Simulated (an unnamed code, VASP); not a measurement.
**Bi4Te3Se3 in two plane-wave programs**

Wanted: the spread between two codes on one cell, functional and k mesh. The cell is generated by rule, not measured, and may not be a known phase. Of the first pair: The structure shown is the start of the unnamed-code relaxation below; VASP solves that cell, so the two are compared at the walk's first step.

Method: plane waves, with VASP 6.6.1 beside it; PBEsol with D3(BJ), in the unnamed code.

**1. Starting point**

The cell holds 40 atoms: 16 Bi, 12 Te and 12 Se. Cell: a = 10.272 Å, b = 11.377 Å, c = 11.377 Å, α = 81.8°, β = 103.7°, γ = 94.5°. It derives from Bi2Te3.

**2. The unnamed code: relaxation, PBEsol with D3(BJ)**

The unnamed code runs on its PAW soft_1 files.

The two programs are compared at the cell with which this relaxation starts, whose forces are those of its first step.

input.yaml

```yaml
crystal:
  lattice:
    - [0.0, -2.482771455, 9.9670034506]
    - [10.7507157592, 3.7241571825, 0.0]
    - [-2.1501431518, 11.1724715476, 0.0]
  atoms:
    - { symbol: Bi, position: [0.2, 0.05, 0.25] }
    - { symbol: Bi, position: [0.2, 0.925, 0.625] }
    - { symbol: Bi, position: [0.2, 0.8, 0.0] }
    - { symbol: Bi, position: [0.2, 0.675, 0.375] }
    - { symbol: Bi, position: [0.2, 0.55, 0.75] }
    - { symbol: Bi, position: [0.2, 0.425, 0.125] }
    - { symbol: Bi, position: [0.2, 0.3, 0.5] }
    - { symbol: Bi, position: [0.2, 0.175, 0.875] }
    - { symbol: Bi, position: [0.8, 0.075, 0.375] }
    - { symbol: Bi, position: [0.8, 0.95, 0.75] }
    - { symbol: Bi, position: [0.8, 0.825, 0.125] }
    - { symbol: Bi, position: [0.8, 0.7, 0.5] }
    - { symbol: Bi, position: [0.8, 0.575, 0.875] }
    - { symbol: Bi, position: [0.8, 0.45, 0.25] }
    - { symbol: Bi, position: [0.8, 0.325, 0.625] }
    - { symbol: Bi, position: [0.8, 0.2, 0.0] }
    - { symbol: Te, position: [0.0, 0.0, 0.0] }
    - { symbol: Se, position: [0.0, 0.875, 0.375] }
    - { symbol: Te, position: [0.0, 0.75, 0.75] }
    - { symbol: Te, position: [0.0, 0.625, 0.125] }
    - { symbol: Te, position: [0.0, 0.5, 0.5] }
    - { symbol: Se, position: [0.0, 0.375, 0.875] }
    - { symbol: Te, position: [0.0, 0.25, 0.25] }
    - { symbol: Te, position: [0.0, 0.125, 0.625] }
    - { symbol: Se, position: [0.6285, 0.0261875, 0.1309375] }
    - { symbol: Se, position: [0.6285, 0.9011875, 0.5059375] }
    - { symbol: Se, position: [0.6285, 0.7761875, 0.8809375] }
    - { symbol: Se, position: [0.6285, 0.6511875, 0.2559375] }
    - { symbol: Se, position: [0.6285, 0.5261875, 0.6309375] }
    - { symbol: Te, position: [0.6285, 0.4011875, 0.0059375] }
    - { symbol: Te, position: [0.6285, 0.2761875, 0.3809375] }
    - { symbol: Se, position: [0.6285, 0.1511875, 0.7559375] }
    - { symbol: Te, position: [0.3715, 0.0988125, 0.4940625] }
    - { symbol: Te, position: [0.3715, 0.9738125, 0.8690625] }
    - { symbol: Se, position: [0.3715, 0.8488125, 0.2440625] }
    - { symbol: Se, position: [0.3715, 0.7238125, 0.6190625] }
    - { symbol: Se, position: [0.3715, 0.5988125, 0.9940625] }
    - { symbol: Te, position: [0.3715, 0.4738125, 0.3690625] }
    - { symbol: Te, position: [0.3715, 0.3488125, 0.7440625] }
    - { symbol: Se, position: [0.3715, 0.2238125, 0.1190625] }
kpoints:
  mp_grid: { grid: [2, 2, 2] }
hamiltonian:
  xc: pbesol
  dispersion: d3bj
  pseudopotentials: { kind: paw, paw: { folder: soft_1 }, xc_functional: pbe }
scf:
  occupations: { method: fermi_dirac, width: 0.02 }
relax:
  f_tol: 0.02
  max_steps: 100
  cell: {}
```

Launch:

```
$ dft run input.yaml --threads 2 --pin off --max-ram 92160MiB --backend cuda --events-out ev --progress --plain --runs-dir out --devices 1 --max-vram 13GiB
```

Numbers of over 12 decimals in the logs are rounded to 6 here.

What it wrote:

```text
GPUs: using 1 of 1 available (devices: 1).
Engine: dft, x86_64-unknown-linux-gnu
Pseudopotentials: kind: paw
Pseudopotential: Bi, paw, valence charge 15, recommended cutoff 420 eV (normal), soft_1/Bi.paw
Pseudopotential: Te, paw, valence charge 16, recommended cutoff 420 eV (normal), soft_1/Te.paw
Pseudopotential: Se, paw, valence charge 16, recommended cutoff 420 eV (normal), soft_1/Se.paw
Functional definition: PBEsol
  exchange = pbesol_x
  correlation = pbesol_c
device memory: the entry about to start is reckoned to put 8.4 GiB on a device that reports 46.1 GiB free (of which the cap on the GPU budget leaves the run 13.0 GiB)
GPU FFT provider: cuFFT
GPU libraries: cuBLAS 13.8.2, cuFFT 12.4.0, cuSOLVER 12.3.4
Crystal: 40 atoms, lattice volume = 1276.968 Å³
Basis set: ecut = 420 eV, 24917 PW (Γ), exchange–correlation on 144×160×160 points (8 copies of the dense FFT grid, shifted against one another)
Bands: 375, of which v1, the nominal top of the filled ones, is band 312 counted from 1 (311 counted from 0)
Symmetry: 1 space group operations
Space group: P1 (ITA 1), of the structure as read, at distance tolerance 1.1e-4 Å
k-points: 8
Non-local potential: Bi, projectors of the file, l = 0: 2, l = 1: 2, l = 2: 2, l = 3: 1
Non-local potential: Te, projectors of the file, l = 0: 2, l = 1: 2, l = 2: 2, l = 3: 1
Non-local potential: Se, projectors of the file, l = 0: 2, l = 1: 2, l = 2: 3, l = 3: 1
PAW form: soft (Blöchl's): semilocal exchange-correlation on the pseudo side does not see the compensation charge
PAW frozen core: Bi, regenerated for the run's functional, and the local potential with it (the file was generated under x = pbe(κ = 0.804, μ = 0.219515), c = pbe(β = 0.066725))
PAW frozen core: Te, regenerated for the run's functional, and the local potential with it (the file was generated under x = pbe(κ = 0.804, μ = 0.219515), c = pbe(β = 0.066725))
PAW frozen core: Se, regenerated for the run's functional, and the local potential with it (the file was generated under x = pbe(κ = 0.804, μ = 0.219515), c = pbe(β = 0.066725))
PAW one-centre angular grid: Bi, 590 points (default); XC on 64 Gauss nodes
PAW one-centre angular grid: Te, 590 points (default); XC on 64 Gauss nodes
PAW one-centre angular grid: Se, 590 points (default); XC on 64 Gauss nodes
Initial density: superposition of atomic densities (chi_scale 0.1, normalization cell, long waves kept (reshape's long-wave potential 0.73 eV rms))
Initial wavefunctions: pseudopotential atomic-orbital guess
GPU buffer pool allocated for 460800 grid points (all kernels)
GPU transforms: local potential and band sums: pruned to the plane-wave sphere, on 72×80×80
Functional: x = pbesol(κ = 0.804, μ = 0.123457), c = pbesol(β = 0.046)
SCF iter   1: F=—  HF=-343866.069416 eV  |F-HF|=—  |Δ(HF+E_count)|=         —  Δρ=4.09e-2  dr2=1.70e2  ethr=3.10e-3  ⟨swp⟩=6.8  Hψ=11923  notcnv=0  defer=207
preconditioner: auto → Resta (q_TF=auto, 2.421 Å⁻¹)  ε∞=4.3  [insulator: Δε(μ)=0.205 eV  Ē_g=8.599 eV  σ=0.020 eV  W_gap=0.99  n_scr=306 (ndim 8)  ℏωp=15.6 eV  f_vac=0.015  D(μ)=0.18/eV (n_scr^D=0)  ε∞_Penn≈4.3]
SCF iter   2: F=—  HF=-343851.537365 eV  |F-HF|=—  |Δ(HF+E_count)|=    1.45e1  Δρ=2.43e-2  dr2=3.35e1  ethr=3.10e-3  ⟨swp⟩=4.4  Hψ=6178  notcnv=0  defer=426
SCF iter   3: F=—  HF=-343847.100466 eV  |F-HF|=—  |Δ(HF+E_count)|=    4.44e0  Δρ=1.08e-2  dr2=1.64e0  ethr=3.10e-3  ⟨swp⟩=3.0  Hψ=3596  notcnv=0  defer=440
SCF iter   4: F=—  HF=-343846.769629 eV  |F-HF|=—  |Δ(HF+E_count)|=   3.31e-1  Δρ=3.12e-3  dr2=3.55e-1  ethr=2.62e-4  ⟨swp⟩=4.1  Hψ=4800  notcnv=0  defer=440
SCF iter   5: F=—  HF=-343846.726608 eV  |F-HF|=—  |Δ(HF+E_count)|=   4.30e-2  Δρ=1.16e-3  dr2=5.81e-2  ethr=5.69e-5  ⟨swp⟩=4.0  Hψ=5191  notcnv=0  defer=440
SCF iter   6: F=—  HF=-343846.721389 eV  |F-HF|=—  |Δ(HF+E_count)|=   5.22e-3  Δρ=4.69e-4  dr2=6.68e-3  ethr=9.31e-6  ⟨swp⟩=2.1  Hψ=5233  notcnv=0  defer=440
SCF iter   7: F=—  HF=-343846.721792 eV  |F-HF|=—  |Δ(HF+E_count)|=   4.03e-4  Δρ=1.94e-4  dr2=1.46e-3  ethr=1.07e-6  ⟨swp⟩=2.0  Hψ=5056  notcnv=0  defer=440
SCF iter   8: F=—  HF=-343846.721121 eV  |F-HF|=—  |Δ(HF+E_count)|=   6.71e-4  Δρ=7.35e-5  dr2=1.28e-4  ethr=2.34e-7  ⟨swp⟩=2.0  Hψ=4992  notcnv=0  defer=440
SCF iter   9: F=—  HF=-343846.720811 eV  |F-HF|=—  |Δ(HF+E_count)|=   3.10e-4  Δρ=3.03e-5  dr2=3.97e-5  ethr=2.06e-8  ⟨swp⟩=2.0  Hψ=4993  notcnv=0  defer=440
SCF iter  10: F=—  HF=-343846.723347 eV  |F-HF|=—  |Δ(HF+E_count)|=   2.54e-3  Δρ=1.37e-5  dr2=7.04e-6  ethr=6.36e-9  ⟨swp⟩=2.0  Hψ=5201  notcnv=0  defer=440
SCF iter  11: F=—  HF=-343846.723348 eV  |F-HF|=—  |Δ(HF+E_count)|=   1.22e-6  Δρ=5.35e-6  dr2=6.01e-7  ethr=1.13e-9  ⟨swp⟩=2.0  Hψ=5002  notcnv=0  defer=440
SCF iter  12: F=—  HF=-343846.723349 eV  |F-HF|=—  |Δ(HF+E_count)|=   5.24e-7  Δρ=2.45e-6  dr2=1.84e-7  ethr=1.60e-11  ⟨swp⟩=4.0  Hψ=10520  notcnv=0
[...]
k-point 7: bands = [... 308 lower, 9.2359, 9.3523, 9.4137, 9.5626, 10.5129, 10.8921, 11.0161, 11.0561, ... 59 higher]
--- Relaxed structure (6 steps of the walk, 6 accepted, 1 SCFs on fresh bases) ---
  F+E_penalty+E_count = -343849.25518765 eV   max|allowed force component| = 1.512e-2 eV/Å   (the final SCF, on the basis selected at the relaxed cell)
  cell:  # Å, volume = 1171.6176 Å³
    - [0.000423244, -2.423409, 9.578981]
    - [10.495689, 3.636058, 0.000691972]
    - [-2.104380, 10.923308, 0.00438483]
  atoms:
    - { symbol: Bi, position: [0.203543, 0.043909, 0.248945] }
    - { symbol: Bi, position: [0.203339, 0.918298, 0.622552] }
    - { symbol: Bi, position: [0.219078, 0.798298, 0.00859896] }
    - { symbol: Bi, position: [0.209154, 0.686015, 0.380173] }
    - { symbol: Bi, position: [0.210180, 0.552717, 0.757875] }
    - { symbol: Bi, position: [0.205645, 0.423244, 0.118055] }
    - { symbol: Bi, position: [0.210726, 0.299069, 0.499174] }
    - { symbol: Bi, position: [0.204390, 0.180115, 0.877724] }
    - { symbol: Bi, position: [0.791206, 0.063448, 0.369901] }
    - { symbol: Bi, position: [0.779041, 0.946463, 0.743707] }
    - { symbol: Bi, position: [0.788174, 0.825755, 0.124481] }
    - { symbol: Bi, position: [0.792762, 0.703881, 0.494580] }
    - { symbol: Bi, position: [0.788900, 0.572950, 0.871792] }
    - { symbol: Bi, position: [0.790274, 0.457690, 0.251266] }
    - { symbol: Bi, position: [0.794886, 0.328659, 0.632820] }
    - { symbol: Bi, position: [0.792104, 0.199290, -0.0049656] }
    - { symbol: Te, position: [-0.00397028, -0.00495694, -0.00678541] }
    - { symbol: Se, position: [-0.00479886, 0.873860, 0.370059] }
    - { symbol: Te, position: [-0.00390569, 0.751586, 0.753765] }
    - { symbol: Te, position: [0.00252955, 0.625632, 0.126403] }
    - { symbol: Te, position: [0.00496047, 0.502298, 0.505194] }
    - { symbol: Se, position: [-0.00312043, 0.376873, 0.876186] }
    - { symbol: Te, position: [-0.00494437, 0.249989, 0.247139] }
    - { symbol: Te, position: [-0.00587294, 0.123312, 0.624124] }
    - { symbol: Se, position: [0.628939, 0.028154, 0.126471] }
    - { symbol: Se, position: [0.624222, 0.896364, 0.501773] }
    - { symbol: Se, position: [0.628842, 0.770288, 0.885599] }
    - { symbol: Se, position: [0.626343, 0.655687, 0.256297] }
    - { symbol: Se, position: [0.631798, 0.533765, 0.628611] }
    - { symbol: Te, position: [0.607272, 0.399166, 0.00892384] }
    - { symbol: Te, position: [0.618054, 0.272234, 0.380573] }
    - { symbol: Se, position: [0.628783, 0.153508, 0.754667] }
    - { symbol: Te, position: [0.389700, 0.092457, 0.497176] }
    - { symbol: Te, position: [0.387985, 0.978388, 0.867151] }
    - { symbol: Se, position: [0.375633, 0.851065, 0.245736] }
    - { symbol: Se, position: [0.370820, 0.721842, 0.624480] }
    - { symbol: Se, position: [0.374896, 0.598840, 0.997307] }
    - { symbol: Te, position: [0.385782, 0.481665, 0.367588] }
    - { symbol: Te, position: [0.391736, 0.351532, 0.744440] }
    - { symbol: Se, position: [0.364919, 0.216651, 0.120445] }
```

Run time: 43 s. Hardware: 1 × NVIDIA H100 80GB HBM3 (shared by up to 6 runs) with 2 threads of AMD EPYC 7R13 (Zen 3), shared host; peak memory 1.4 GiB.

**3. VASP: single point, PBEsol with D3(BJ), start cell, pair 1**

The same cell, functional, mesh and smearing now go to VASP, with its own data sets.

Lines of VASP's logs that name or quote its potential files are left out.

INCAR

```
SYSTEM = Bi4Te3Se3
PREC = Accurate
ENCUT = 400
EDIFF = 1E-06
NELM = 120
ISMEAR = -1
SIGMA = 0.02
LREAL = Auto
ALGO = Normal
GGA = PS
IVDW = 12
NBANDS = 224
LORBIT = 11
LWAVE = .FALSE.
LCHARG = .FALSE.
ISIF = 2
LASPH = .TRUE.
GGA_COMPAT = .FALSE.
EFERMI = MIDGAP
KPAR = 4
```

POSCAR

```
Bi4Te3Se3
1.0
    0.0000000000     -2.4827710000      9.9670030000
   10.7507160000      3.7241570000      0.0000000000
   -2.1501430000     11.1724720000      0.0000000000
Bi Te Se
16 12 12
Direct
    0.2000000401      0.0499999864      0.2499999553
    0.2000000401      0.9250000078      0.6250000041
    0.2000000401      0.8000000124      0.9999999690
    0.2000000401      0.6749999466      0.3750000469
    0.2000000401      0.5499999512      0.7500000118
    0.2000000401      0.4249999558      0.1249999767
    0.2000000401      0.2999999772      0.5000000255
    0.2000000401      0.1749999818      0.8749999904
    0.8000000602      0.0749999796      0.3749999329
    0.8000000602      0.9500000010      0.7499999817
    0.8000000602      0.8250000056      0.1249999466
    0.8000000602      0.6999999398      0.5000000245
    0.8000000602      0.5749999444      0.8749999894
    0.8000000602      0.4499999490      0.2499999543
    0.8000000602      0.3249999704      0.6250000031
    0.8000000602      0.1999999750      0.9999999680
    0.0000000000      0.0000000000      0.0000000000
    0.0000000000      0.7499999388      0.7500000428
    0.0000000000      0.6249999434      0.1250000077
    0.0000000000      0.4999999480      0.4999999726
    0.0000000000      0.2499999740      0.2499999863
    0.0000000000      0.1249999786      0.6249999512
    0.6285000617      0.4011874640      0.0059375064
    0.6285000617      0.2761874686      0.3809374713
    0.3715000387      0.0988124882      0.4940624871
    0.3715000387      0.9738124928      0.8690624520
    0.3715000387      0.4738124576      0.3690625084
    0.3715000387      0.3488124622      0.7440624733
    0.0000000000      0.8750000046      0.3749999649
    0.0000000000      0.3749999694      0.8750000214
    0.6285000617      0.0261874946      0.1309374850
    0.6285000617      0.9011874992      0.5059374499
    0.6285000617      0.7761874334      0.8809375278
    0.6285000617      0.6511874380      0.2559374927
    0.6285000617      0.5261874426      0.6309374576
    0.6285000617      0.1511874732      0.7559374362
    0.3715000387      0.8488125142      0.2440625008
    0.3715000387      0.7238124316      0.6190624947
    0.3715000387      0.5988124362      0.9940624596
    0.3715000387      0.2238124836      0.1190625222
```

KPOINTS

```
Automatic mesh
0
Gamma
2 2 2
0 0 0
```

Potentials, in the order of the species: Bi_d, Te and Se (PBE family, release 64).

Launch:

```
$ mpirun -np 4 vasp_std
```

What it wrote:

```text
[banner, memory and clock lines left out]
running    4 mpi-ranks, on    1 nodes
[...]
|                                                                             |
|               ----> ADVICE to this user running VASP <----                  |
|                                                                             |
|     You enforced a specific xc type in the INCAR file but a different       |
|     [... a line on the potential file left out ...]
|     I HOPE YOU KNOW WHAT YOU ARE DOING!                                     |
|                                                                             |

 LDA part: xc-table for (Slater+PW92), standard interpolation
 POSCAR, INCAR and KPOINTS ok, starting setup
[...]
entering main loop
       N       E                     dE             d eps       ncg     rms          rms(c)
DAV:   1     0.379322301248E+04    0.37932E+04   -0.15080E+05  3704   0.142E+03
DAV:   2     0.377018472917E+03   -0.34162E+04   -0.33199E+04  3904   0.404E+02
DAV:   3    -0.135089627682E+03   -0.51211E+03   -0.49222E+03  4288   0.181E+02
DAV:   4    -0.169593024503E+03   -0.34503E+02   -0.33744E+02  4016   0.465E+01
[...]
DAV:  14    -0.166963073585E+03   -0.70812E-06   -0.37127E-05  3400   0.128E-02    0.157E-02
DAV:  15    -0.166963072173E+03    0.14126E-05   -0.39545E-06  3264   0.446E-03    0.752E-03
DAV:  16    -0.166963071806E+03    0.36693E-06   -0.12807E-06  2328   0.275E-03
   1 F= -.18282187E+03 E0= -.18282182E+03  d E =-.907028E-04
```

Hardware: 4 MPI ranks of AMD EPYC 9R45 (Zen 5), shared host.

OUTCAR, selected parts (step 3):

```text
 Edisp (eV)  -15.85879

  Total     -30.72019   -30.61605   -33.40368    -0.17352     0.29408    -0.15187
  in kB     -38.54380   -38.41314   -41.91070    -0.21771     0.36897    -0.19054
  external pressure =      -39.62 kB  Pullay stress =        0.00 kB

 POSITION                                       TOTAL-FORCE (eV/Angst)
 -----------------------------------------------------------------------------------
     -0.00000      2.48277      1.99340        -0.320290     -0.355195      0.651246
      8.60057      9.93109      1.99340        -0.490996     -0.511333      0.278689
      6.45043     13.65524      1.99340        -0.413222      0.285467      0.823238
      6.45043      6.20693      1.99340         0.739757      0.401731      0.637064
      4.30029      9.93109      1.99340         0.204975      0.378844      0.638531
      4.30029      2.48277      1.99340         0.068641     -0.810551      0.597590
      2.15014      6.20693      1.99340        -0.027586      0.022121      0.214115
     -0.00000      9.93109      1.99340         0.224138      0.600326      0.268779
     -0.00000      2.48277      7.97360        -0.759917     -0.399655     -0.633693
      8.60057      9.93109      7.97360        -0.060098     -0.029446     -1.112031
      8.60057      2.48277      7.97360         0.029755      0.283150     -0.941745
      6.45043      6.20693      7.97360         0.260194     -0.152960     -0.968151
      4.30029      9.93109      7.97360         0.181096     -0.377495     -0.570947
      4.30029      2.48277      7.97360         0.529551      0.198808     -0.501872
[...]
-----------------------------------------------------------------------------------
    total drift:                                0.013207     -0.002630     -0.004816

  FREE ENERGIE OF THE ION-ELECTRON SYSTEM (eV)
  ---------------------------------------------------
  free  energy   TOTEN  =      -182.8218655167 eV

  energy  without entropy=     -182.8217748139  energy(sigma->0) =     -182.82182017

[... 3 further parts left out ...]
[key lines of the parts left out:]
E-fermi :   5.2857
```

The run ends at a pressure of -3.96 GPa, with forces up to 1.1 eV/Å.

**4. Comparison**

Known differences besides the potentials themselves: the data sets hold 624 valence electrons in the unnamed code (on its PAW soft_1 files) and 384 in VASP; the cutoff is 420 eV in the unnamed code and 400 eV in VASP (PREC = Accurate, projectors in real space); the unnamed code makes its cores anew for this functional, VASP keeps those of its PBE data sets. Total energies have different zeros and are not compared.

Forces on 10 of the 40 atoms, those with the largest forces and the largest differences (eV/Å; atoms numbered as in POSCAR):

```tsv
atom	unnamed code x, y, z	VASP x, y, z
Bi4	0.738, 0.401, 0.646	0.740, 0.402, 0.637
Bi6	0.069, -0.808, 0.607	0.069, -0.811, 0.598
Bi9	-0.758, -0.399, -0.642	-0.760, -0.400, -0.634
Bi10	-0.061, -0.030, -1.119	-0.060, -0.029, -1.112
Bi12	0.260, -0.154, -0.975	0.260, -0.153, -0.968
Te24	-0.083, -0.031, -0.097	-0.086, -0.031, -0.116
Te26	0.074, -0.037, 0.209	0.076, -0.038, 0.227
Te27	0.142, -0.006, 0.144	0.144, -0.007, 0.162
Se31	0.075, -0.012, 0.998	0.079, -0.012, 0.985
Se33	-0.089, 0.046, 1.033	-0.086, 0.046, 1.020
```

The forces differ by 6.7 meV/Å r.m.s., which is 1.6 % of the r.m.s. force of 0.429 eV/Å (both taken over all components).

**5. The unnamed code: relaxation, PBEsol with D3(BJ)**

This run makes the geometry at which the two programs are then compared. The cell compared in this pair holds 1171.62 Å³, against 1276.97 Å³ for the pair before.

The structure compared here is the end of the unnamed-code relaxation.

This is the run of step 2 again, met here at its other cell.

(Part 1 of 2 ends here.)

[Lines on the potential files, build, host, timing and source positions are cut from VASP's logs without a mark.]

[Logs are printed without paths, hosts, clocks, repeated set-up lines and the standing remarks that a program may print on its own settings, such as how far it seeks lower states.]

[Hosts, paths, dates, database ids (printed as entryN), source tags and the programs' standing remarks are cut or masked in the printed files.]

[VASP runs that did not converge can be left out without a line of their own.]
